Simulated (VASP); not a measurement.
# Be5Pd in VASP: a series of runs

Be5Pd is run at these levels: r2SCAN; tasks: single point.

Program: VASP 6.6.1. These are calculated values, not measurements. Logs are shortened: lines on timing, memory, paths and dates and some standing lists are left out, and cuts for length are marked.

## (1) The cell of the first run

The structure is trigonal, space group R3m (No. 160). The conventional cell has a = 4.257 Å, b = 4.257 Å, c = 10.195 Å, α = 90.00°, β = 90.00°, γ = 120.00°. Within 3.2 Å of Be (site symmetry 3m) lie 12 Be at 2.45 to 2.49 Å and 4 Pd at 2.55 to 2.60 Å. Be (site symmetry 3m) has 9 Be at 2.09 to 2.49 Å and 3 Pd at 2.50 Å within 2.8 Å. Within 2.8 Å of Be (site symmetry m) lie 9 Be at 2.09 to 2.48 Å and 3 Pd at 2.45 to 2.48 Å. Within 3.2 Å of Pd (site symmetry 3m) lie 16 Be at 2.45 to 2.60 Å.

## (2) Single point, r2SCAN

Input file POSCAR:

```
Be5Pd
1.0
   -0.0448188000      2.9655106000      2.9655106000
    2.9655106000     -0.0448188000      2.9655106000
    2.9655106000      2.9655106000     -0.0448188000
Be Pd
5 1
Direct
    0.2500000000      0.2500000000      0.2500000000
    0.6246100000      0.6246100000      0.6246100000
    0.1261600000      0.6246100000      0.6246100000
    0.6246100000      0.1261600000      0.6246100000
    0.6246100000      0.6246100000      0.1261600000
    0.0000000000      0.0000000000      0.0000000000
```

Input file INCAR.step1:

```
SYSTEM = Be5Pd
ALGO = Normal
EDIFF = 1E-4
ENCUT = 520
GGA = PE
ISMEAR = -1
LASPH = .TRUE.
LCHARG = .FALSE.
LREAL = .FALSE.
LWAVE = .TRUE.
NBANDS = 19
NELM = 100
PREC = Accurate
SIGMA = 0.1
```

Input file INCAR.step2:

```
SYSTEM = Be5Pd
ALGO = Normal
EDIFF = 1E-6
ENCUT = 520
ISIF = 2
ISMEAR = -1
ISTART = 1
LASPH = .TRUE.
LCHARG = .FALSE.
LMIXTAU = .TRUE.
LREAL = .FALSE.
LWAVE = .FALSE.
METAGGA = R2SCAN
NBANDS = 19
NELM = 100
PREC = Accurate
SIGMA = 0.1
```

Input file KPOINTS:

```
k-points
0
G
  10 10 10
  0 0 0
```

Potentials or basis: VASP PAW PBE potentials, release 64 (Be, Pd).

The run is started by

```sh
cat potpaw_PBE.64/Be/POTCAR potpaw_PBE.64/Pd/POTCAR > POTCAR
cp INCAR.step1 INCAR
mpirun -np 1 vasp_std > vasp.out
cp INCAR.step2 INCAR
mpirun -np 1 vasp_std > vasp.out
```

OUTCAR:

```text
SYSTEM = Be5Pd
   EDIFF = 1E-6
   ENCUT = 520
   ISIF = 2
   ISMEAR = -1
   ISTART = 1
   LASPH = .TRUE.
   LREAL = .FALSE.
   METAGGA = R2SCAN
   NELM = 100
   PREC = Accurate

 ion  position               nearest neighbor table
   1  0.250  0.250  0.250-   6 2.55   6 2.60   6 2.60   6 2.60
   2  0.625  0.625  0.625-   3 2.09   4 2.09   5 2.09   3 2.10   4 2.10   5 2.10   6 2.50   6 2.50
                             6 2.50
   3  0.126  0.625  0.625-   2 2.09   2 2.10   5 2.12   4 2.12   5 2.14   4 2.14   6 2.45   6 2.48
                             6 2.48
   4  0.625  0.126  0.625-   2 2.09   2 2.10   5 2.12   3 2.12   5 2.14   3 2.14   6 2.45   6 2.48
                             6 2.48
   5  0.625  0.625  0.126-   2 2.09   2 2.10   4 2.12   3 2.12   3 2.14   4 2.14   6 2.45   6 2.48
                             6 2.48
   6  0.000  0.000  0.000-   3 2.45   4 2.45   5 2.45   5 2.48   3 2.48   4 2.48   4 2.48   5 2.48
                             3 2.48   2 2.50   2 2.50   2 2.50   1 2.55   1 2.60   1 2.60   1 2.60

  LATTYP: Found a trigonal (rhomboedric) cell.
 ALAT       =     4.1941047868
 COS(alpha) =     0.4848312789

  Lattice vectors:

 A1 = (  -0.0448188000,   2.9655106000,   2.9655106000)
 A2 = (   2.9655106000,  -0.0448188000,   2.9655106000)
 A3 = (   2.9655106000,   2.9655106000,  -0.0448188000)

Analysis of symmetry for initial positions (statically):
=====================================================================
 Subroutine PRICEL returns:
 Original cell was already a primitive cell.

 Routine SETGRP: Setting up the symmetry group for a
 trigonal (rhombohedral) supercell.

 Subroutine GETGRP returns: Found  6 space group operations
 (whereof  6 operations were pure point group operations)
 out of a pool of 12 trial point group operations.

The static configuration has the point symmetry C_3v.

Analysis of symmetry for dynamics (positions and initial velocities):
=====================================================================
 Subroutine PRICEL returns:
 Original cell was already a primitive cell.

 Routine SETGRP: Setting up the symmetry group for a
 trigonal (rhombohedral) supercell.

 Subroutine GETGRP returns: Found  6 space group operations
 (whereof  6 operations were pure point group operations)
 out of a pool of 12 trial point group operations.

The dynamic configuration has the point symmetry C_3v.

 Subroutine INISYM returns: Found  6 space group operations
 (whereof  6 operations are pure point group operations),
 and found     1 'primitive' translations

[... 106 lines left out ...]
   IBRION =     -1    ionic relax: 0-MD 1-quasi-New 2-CG
   NFREE  =      0    steps in history (QN), initial steepest desc. (CG)
   ISIF   =      2    stress and relaxation
   ISYM   =      2    0-nonsym 1-usesym 2-fastsym
   POTIM  = 0.5000    time-step for ionic-motion
   TEBEG  =    0.0;   TEEND  =   0.0 temperature during run
   PSTRESS=    0.0 pullay stress
   NELECT =      20.0000    total number of electrons
   NUPDOWN=      -1.0000    fix difference up-down
   EMIN   =  10.00;   EMAX   =-10.00  energy-range for DOS
   EFERMI =   0.00;   METHOD = LEGACY
   ISMEAR =    -1;   SIGMA  =   0.10  broadening in eV -4-tet -1-fermi 0-gaus
   EFERMI_NEDOS =   21; number of points for ismear=-14 and -15
   IALGO  =     38    algorithm
   IMIX   =      4    mixing-type and parameters
     AMIX     =   0.40;   BMIX     =  1.00
     AMIX_MAG =   1.60;   BMIX_MAG =  1.00
  volume/ion in A,a.u.               =       8.89        59.99
  Fermi-wavevector in a.u.,A,eV,Ry     =   1.180494  2.230810 18.960615  1.393566
  Thomas-Fermi vector in A             =   2.316785
   LORBIT       =      0    0 simple, 1 ext, 2 COOP (PROOUT), +10 PAW based schemes
   METAGGA = R2SCAN    functional components
   LHFCALC =     F    Hartree Fock is set to
   AEXX    =    0.0000 exact exchange contribution
   IVDW    =     0    specifies the selected vdW correction
   LEPSILON=     F    determine dielectric tensor
   LRPA    =     F    only Hartree local field effects (RPA)
 non-spin polarized calculation
  energy-cutoff  :      520.00
  volume of cell :       53.34
 maximum number of plane-waves:      1454
   NGX = 15   NGY = 15   NGZ = 15

 number of electron      19.9999998 magnetization

 Free energy of the ion-electron system (eV)
  ---------------------------------------------------
  ext. energy  EPLUGINS =         0.00000000
  ---------------------------------------------------
  free energy    TOTEN  =       -46.57613909 eV

  energy without entropy =      -46.54971333  energy(sigma->0) =      -46.56292621

 E-fermi :   7.9869     XC(G=0): -12.2454

 val. band max:        7.9679916643   @ k =  -0.1000   0.1000   0.1000
 cond. band min:       8.0302424336   @ k =   0.0000   0.0000   0.0000
 fundamental gap:      0.0622507693
 Fermi energy:         7.9869413639

 k-point     1 :       0.0000    0.0000    0.0000
  band No.  band energies     occupation
      1      -3.2098      2.00000
      2       2.2750      2.00000
      3       2.2750      2.00000
      4       2.3374      2.00000
      5       3.0349      2.00000
      6       3.0349      2.00000
[... 505 lines left out ...]
      6       3.5540      2.00000
[... 11 lines left out ...]
     18      17.1677      0.00000
     19      18.2447      0.00000

 [... further k-points ...]

------------------------ aborting loop because EDIFF is reached ----------------------------------------

  FORCE on cell =-STRESS in cart. coord.  units (eV):
  Direction    XX          YY          ZZ          XY          YZ          ZX
  --------------------------------------------------------------------------------------
  -------------------------------------------------------------------------------------
  Total        0.1026352      0.1026352      0.1026352      0.7157793      0.7157793      0.7157793
  in kB        3.0827872      3.0827872      3.0827872     21.4994058     21.4994058     21.4994058
  external PRESSURE =       3.0827872 kB  Pullay stress =       0.0000000 kB

 VOLUME and BASIS-vectors are now :
 -----------------------------------------------------------------------------
  energy-cutoff  :      520.00
  volume of cell :       53.34
      direct lattice vectors                 reciprocal lattice vectors
    -0.044818800  2.965510600  2.965510600    -0.164830099  0.167359461  0.167359461
     2.965510600 -0.044818800  2.965510600     0.167359461 -0.164830099  0.167359461
     2.965510600  2.965510600 -0.044818800     0.167359461  0.167359461 -0.164830099

 POSITION                                       TOTAL-FORCE (eV/Angst)
 -----------------------------------------------------------------------------------
      1.47155      1.47155      1.47155         0.014535      0.014535      0.014535
      3.67658      3.67658      3.67658         0.040525      0.040525      0.040525
      3.69892      2.19842      2.19842        -0.008014     -0.051670     -0.051670
      2.19842      3.69892      2.19842        -0.051670     -0.008014     -0.051670
      2.19842      2.19842      3.69892        -0.051670     -0.051670     -0.008014
      0.00000      0.00000      0.00000         0.056295      0.056295      0.056295
 -----------------------------------------------------------------------------------
    total drift:                                0.000002      0.000002      0.000002

  FREE ENERGIE OF THE ION-ELECTRON SYSTEM (eV)
  ---------------------------------------------------
  free  energy   TOTEN  =       -46.5761390910 eV

  energy  without entropy=      -46.5497133259  energy(sigma->0) =      -46.56292621
```

OSZICAR.step1:

```text
N       E                     dE             d eps       ncg     rms          rms(c)
DAV:   1     0.574609438960E+02    0.57461E+02   -0.84728E+03  4408   0.926E+02
DAV:   2    -0.270878392532E+02   -0.84549E+02   -0.79265E+02  4844   0.197E+02
DAV:   3    -0.298811712717E+02   -0.27933E+01   -0.27532E+01  6177   0.352E+01
DAV:   4    -0.299079174419E+02   -0.26746E-01   -0.26720E-01  5240   0.369E+00
DAV:   5    -0.299084053328E+02   -0.48789E-03   -0.48784E-03  5862   0.505E-01    0.157E+01
DAV:   6    -0.283476306755E+02    0.15608E+01   -0.34059E+01  4600   0.532E+01    0.145E+01
DAV:   7    -0.259981307098E+02    0.23495E+01   -0.53982E+00  4579   0.281E+01    0.162E+00
DAV:   8    -0.259366908505E+02    0.61440E-01   -0.38972E-01  5309   0.513E+00    0.122E+00
DAV:   9    -0.259171015210E+02    0.19589E-01   -0.23568E-02  5567   0.156E+00    0.339E-01
DAV:  10    -0.259153568665E+02    0.17447E-02   -0.19047E-03  5064   0.398E-01    0.926E-02
DAV:  11    -0.259153185751E+02    0.38291E-04   -0.10338E-04  3414   0.851E-02
   1 F= -.25915319E+02 E0= -.25901296E+02  d E =-.280444E-01
```

It took 11 min on 1 thread of AMD EPYC 9755, shared host; peak memory 0.22 GiB.

What came out:

```yaml
Free_energy: -46.5761 eV
Pressure: 0.3 GPa
Largest_force: 0.098 eV/Å
Band_gap_on_the_k_mesh: zero (bands 10 and 11 overlap by 0.53 eV)
```

Forces on the atoms (eV/Å):
```
Be   0.015  0.015  0.015
Be   0.041  0.041  0.041
Be  -0.008 -0.052 -0.052
Be  -0.052 -0.008 -0.052
Be  -0.052 -0.052 -0.008
Pd   0.056  0.056  0.056
```

Stress tensor (GPa, compression positive):
```
0.31 2.15 2.15
2.15 0.31 2.15
2.15 2.15 0.31
```

Levels at points of the mesh, in eV from the Fermi level:
| k point | band 6 | band 7 | band 8 | band 9 | band 10 | band 11 | band 12 | band 13 | band 14 | band 15 |
| --- | --- | --- | --- | --- | --- | --- | --- | --- | --- | --- |
| (0.00, 0.00, 0.00) | -4.95 | -3.78 | -0.22 | -0.22 | 0.04 | 3.25 | 3.32 | 3.32 | 3.66 | 5.08 |
| (0.50, 0.00, 0.00) | -4.38 | -4.33 | -2.88 | -1.53 | -1.38 | 2.19 | 2.20 | 3.90 | 6.20 | 6.83 |
| (0.50, 0.50, 0.00) | -4.23 | -4.19 | -4.06 | -3.93 | -2.08 | -0.23 | 5.95 | 6.76 | 6.80 | 7.84 |
| (0.50, 0.50, 0.50) | -4.34 | -4.34 | -2.91 | -1.60 | -1.60 | 2.05 | 2.05 | 3.76 | 6.21 | 6.96 |

Caveat: the PAW data sets were made with another functional, which shifts forces and pressure a little.

## (3) Single point, r2SCAN

Changes to POSCAR since step 2:

```diff
@@ -2,5 +2,5 @@
 1.0
-   -0.0448188000      2.9655106000      2.9655106000
-    2.9655106000     -0.0448188000      2.9655106000
-    2.9655106000      2.9655106000     -0.0448188000
+    0.0000000000      2.9879200000      2.9879200000
+    2.9879200000      0.0000000000      2.9879200000
+    2.9879200000      2.9879200000      0.0000000000
 Be Pd
```

Input file INCAR.step1:

```
SYSTEM = Be5Pd
PREC = Accurate
ENCUT = 520
ISMEAR = -1
SIGMA = 0.1
LREAL = .FALSE.
LASPH = .TRUE.
NELM = 80
NBANDS = 19
GGA = PE
ALGO = Normal
EDIFF = 1E-4
LWAVE = .TRUE.
LCHARG = .FALSE.
```

Input file INCAR.step2:

```
SYSTEM = Be5Pd
PREC = Accurate
ENCUT = 520
EDIFF = 1E-7
ISMEAR = -1
SIGMA = 0.1
LREAL = .FALSE.
LASPH = .TRUE.
NELM = 80
ALGO = Normal
ISIF = 2
LWAVE = .FALSE.
LCHARG = .FALSE.
METAGGA = R2SCAN
LMIXTAU = .TRUE.
NBANDS = 19
ISTART = 1
```

Input file KPOINTS:

```
Automatic mesh
0
G
  10 10 10
  0 0 0
```

Potentials or basis: VASP PAW PBE potentials, release 64 (Be, Pd).

The run is started by

```sh
cat potpaw_PBE.64/Be/POTCAR potpaw_PBE.64/Pd/POTCAR > POTCAR
cp INCAR.step1 INCAR
mpirun -np 1 vasp_std > vasp.out
cp INCAR.step2 INCAR
mpirun -np 1 vasp_std > vasp.out
```

OUTCAR:

```text
SYSTEM = Be5Pd
   PREC = Accurate
   ENCUT = 520
   EDIFF = 1E-7
   ISMEAR = -1
   LREAL = .FALSE.
   LASPH = .TRUE.
   NELM = 80
   ISIF = 2
   METAGGA = R2SCAN
   ISTART = 1

 ion  position               nearest neighbor table
   1  0.250  0.250  0.250-   6 2.59   6 2.59   6 2.59   6 2.59
   2  0.625  0.625  0.625-   3 2.11   4 2.11   5 2.11   3 2.12   4 2.12   5 2.12   6 2.48   6 2.48
                             6 2.48
   3  0.126  0.625  0.625-   2 2.11   4 2.11   5 2.11   4 2.12   5 2.12   2 2.12   6 2.48   6 2.48
                             6 2.48
   4  0.625  0.126  0.625-   2 2.11   3 2.11   5 2.11   3 2.12   5 2.12   2 2.12   6 2.48   6 2.48
                             6 2.48
   5  0.625  0.625  0.126-   2 2.11   3 2.11   4 2.11   4 2.12   3 2.12   2 2.12   6 2.48   6 2.48
                             6 2.48
   6  0.000  0.000  0.000-   4 2.48   5 2.48   3 2.48   5 2.48   3 2.48   4 2.48   2 2.48   2 2.48
                             2 2.48   3 2.48   4 2.48   5 2.48   1 2.59   1 2.59   1 2.59   1 2.59

  LATTYP: Found a face centered cubic cell.
 ALAT       =     5.9758400000

  Lattice vectors:

[... 189 lines left out ...]
 fundamental gap:      0.1881162921
 Fermi energy:         7.9799390062

 k-point     1 :       0.0000    0.0000    0.0000
  band No.  band energies     occupation
      1      -3.2108      2.00000
      2       2.2963      2.00000
      3       2.2964      2.00000
      4       2.2964      2.00000
      5       3.0328      2.00000
      6       3.0328      2.00000
[... 505 lines left out ...]
      6       3.6327      2.00000
[... 11 lines left out ...]
     18      17.5157      0.00000
     19      19.3839      0.00000

 [... further k-points ...]

------------------------ aborting loop because EDIFF is reached ----------------------------------------

  FORCE on cell =-STRESS in cart. coord.  units (eV):
  Direction    XX          YY          ZZ          XY          YZ          ZX
  --------------------------------------------------------------------------------------
  -------------------------------------------------------------------------------------
  Total        0.0682854      0.0682854      0.0682854     -0.0000578     -0.0000578     -0.0000578
  in kB        2.0506975      2.0506975      2.0506975     -0.0017351     -0.0017351     -0.0017351
  external PRESSURE =       2.0506975 kB  Pullay stress =       0.0000000 kB

 VOLUME and BASIS-vectors are now :
 -----------------------------------------------------------------------------
  energy-cutoff  :      520.00
  volume of cell :       53.35
      direct lattice vectors                 reciprocal lattice vectors
     0.000000000  2.987920000  2.987920000    -0.167340491  0.167340491  0.167340491
     2.987920000  0.000000000  2.987920000     0.167340491 -0.167340491  0.167340491
     2.987920000  2.987920000  0.000000000     0.167340491  0.167340491 -0.167340491

 POSITION                                       TOTAL-FORCE (eV/Angst)
 -----------------------------------------------------------------------------------
      1.49396      1.49396      1.49396        -0.000042     -0.000042     -0.000042
      3.73257      3.73257      3.73257         0.033477      0.033477      0.033477
      3.73257      2.24324      2.24324         0.033473     -0.033390     -0.033390
      2.24324      3.73257      2.24324        -0.033390      0.033473     -0.033390
      2.24324      2.24324      3.73257        -0.033390     -0.033390      0.033473
      0.00000      0.00000      0.00000        -0.000128     -0.000128     -0.000128
 -----------------------------------------------------------------------------------
    total drift:                                0.000001      0.000001      0.000001

  FREE ENERGIE OF THE ION-ELECTRON SYSTEM (eV)
  ---------------------------------------------------
  free  energy   TOTEN  =       -46.5923475883 eV

  energy  without entropy=      -46.5661016617  energy(sigma->0) =      -46.57922462
```

OSZICAR.step1:

```text
N       E                     dE             d eps       ncg     rms          rms(c)
DAV:   1     0.578303146888E+02    0.57830E+02   -0.85144E+03  4408   0.927E+02
DAV:   2    -0.269647867797E+02   -0.84795E+02   -0.79814E+02  4878   0.196E+02
DAV:   3    -0.298933752793E+02   -0.29286E+01   -0.28863E+01  6173   0.358E+01
DAV:   4    -0.299225555163E+02   -0.29180E-01   -0.29152E-01  5236   0.379E+00
DAV:   5    -0.299230661503E+02   -0.51063E-03   -0.51060E-03  5825   0.514E-01    0.157E+01
DAV:   6    -0.283629983265E+02    0.15601E+01   -0.34108E+01  4579   0.532E+01    0.145E+01
DAV:   7    -0.260132273046E+02    0.23498E+01   -0.53889E+00  4576   0.281E+01    0.162E+00
DAV:   8    -0.259519593429E+02    0.61268E-01   -0.38701E-01  5221   0.512E+00    0.123E+00
DAV:   9    -0.259323760294E+02    0.19583E-01   -0.23373E-02  5604   0.156E+00    0.340E-01
DAV:  10    -0.259306262637E+02    0.17498E-02   -0.18874E-03  5032   0.395E-01    0.923E-02
DAV:  11    -0.259305882958E+02    0.37968E-04   -0.10282E-04  3568   0.843E-02
   1 F= -.25930588E+02 E0= -.25916614E+02  d E =-.279478E-01
```

It took 13 min on 1 thread of AMD EPYC 9755, shared host; peak memory 0.23 GiB.

What came out:

```yaml
Free_energy: -46.5923 eV
Pressure: 0.2 GPa
Largest_force: 0.058 eV/Å
Band_gap_on_the_k_mesh: zero (bands 10 and 11 overlap by 0.44 eV)
```

Forces on the atoms (eV/Å):
```
Be   0.000  0.000  0.000
Be   0.033  0.033  0.033
Be   0.033 -0.033 -0.033
Be  -0.033  0.033 -0.033
Be  -0.033 -0.033  0.033
Pd   0.000  0.000  0.000
```

Caveat: the PAW data sets were made with another functional, which shifts forces and pressure a little.

(Part 1 of 2 ends here.)

The gap in the log of VASP goes by the Fermi energy; the results here count the filled bands.